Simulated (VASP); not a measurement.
Here is a VASP 6.6.1 calculation.

Contents of INCAR:

```
PREC = Accurate
ENCUT = 520
EDIFF = 1E-6
ISMEAR = 0
SIGMA = 0.1
LREAL = F
LASPH = T
NELM = 100
ALGO = Fast
ISIF = 2
LWAVE = F
LCHARG = T
GGA = PE
LELF = T
LVHAR = T
NBANDS = 70
```

KPOINTS

```
Automatic mesh
0
Gamma
  2 3 3
```

Contents of POSCAR:

```
Lu4AlSi4
1.0
    0.0000000000      0.0000000000      8.0196880000
    4.2173020000     -2.8372580000      2.0049220000
    4.2173020000      2.8372580000     -2.0049220000
Lu Si Al
4 4 1
Direct
    0.2520330034      0.6828098109      0.7106927175
    0.2513332433      0.2907692192      0.3176247255
    0.7446385619      0.7169340261      0.7005572990
    0.7448872652      0.3007493094      0.2837952643
    0.4202179299      0.6480705577      0.3525027947
    0.0590158710      0.3523942153      0.6490161651
    0.8712376476      0.7693205982      0.2318344056
    0.6529876742      0.2327201991      0.7681801396
    0.3852461528      0.0034355432     -0.0023841602
```

Potentials or basis: VASP PAW PBE potentials, release 64 (Lu, Si, Al).

Command:

```bash
$ cat potpaw_PBE.64/Lu/POTCAR potpaw_PBE.64/Si/POTCAR potpaw_PBE.64/Al/POTCAR > POTCAR
$ mpirun -np 1 vasp_std > vasp.out
```

(1) What does it give for the pressure?

(2) Predict the band gap on the k mesh.

(3) Predict the largest force.

Answers

(1) 7.5 GPa.

(2) none (metal or under the smearing width).

(3) 3.459 eV/Å.

Caveat: the k mesh is coarse (spacing up to 0.48 Å⁻¹), so the values aren't converged.

The PBE single point behind this (9 atoms in its input) took 6.1 min (wall time) on one MPI rank of Intel Xeon 6975P-C (Granite Rapids). The host was shared with other jobs, which can slow a run.
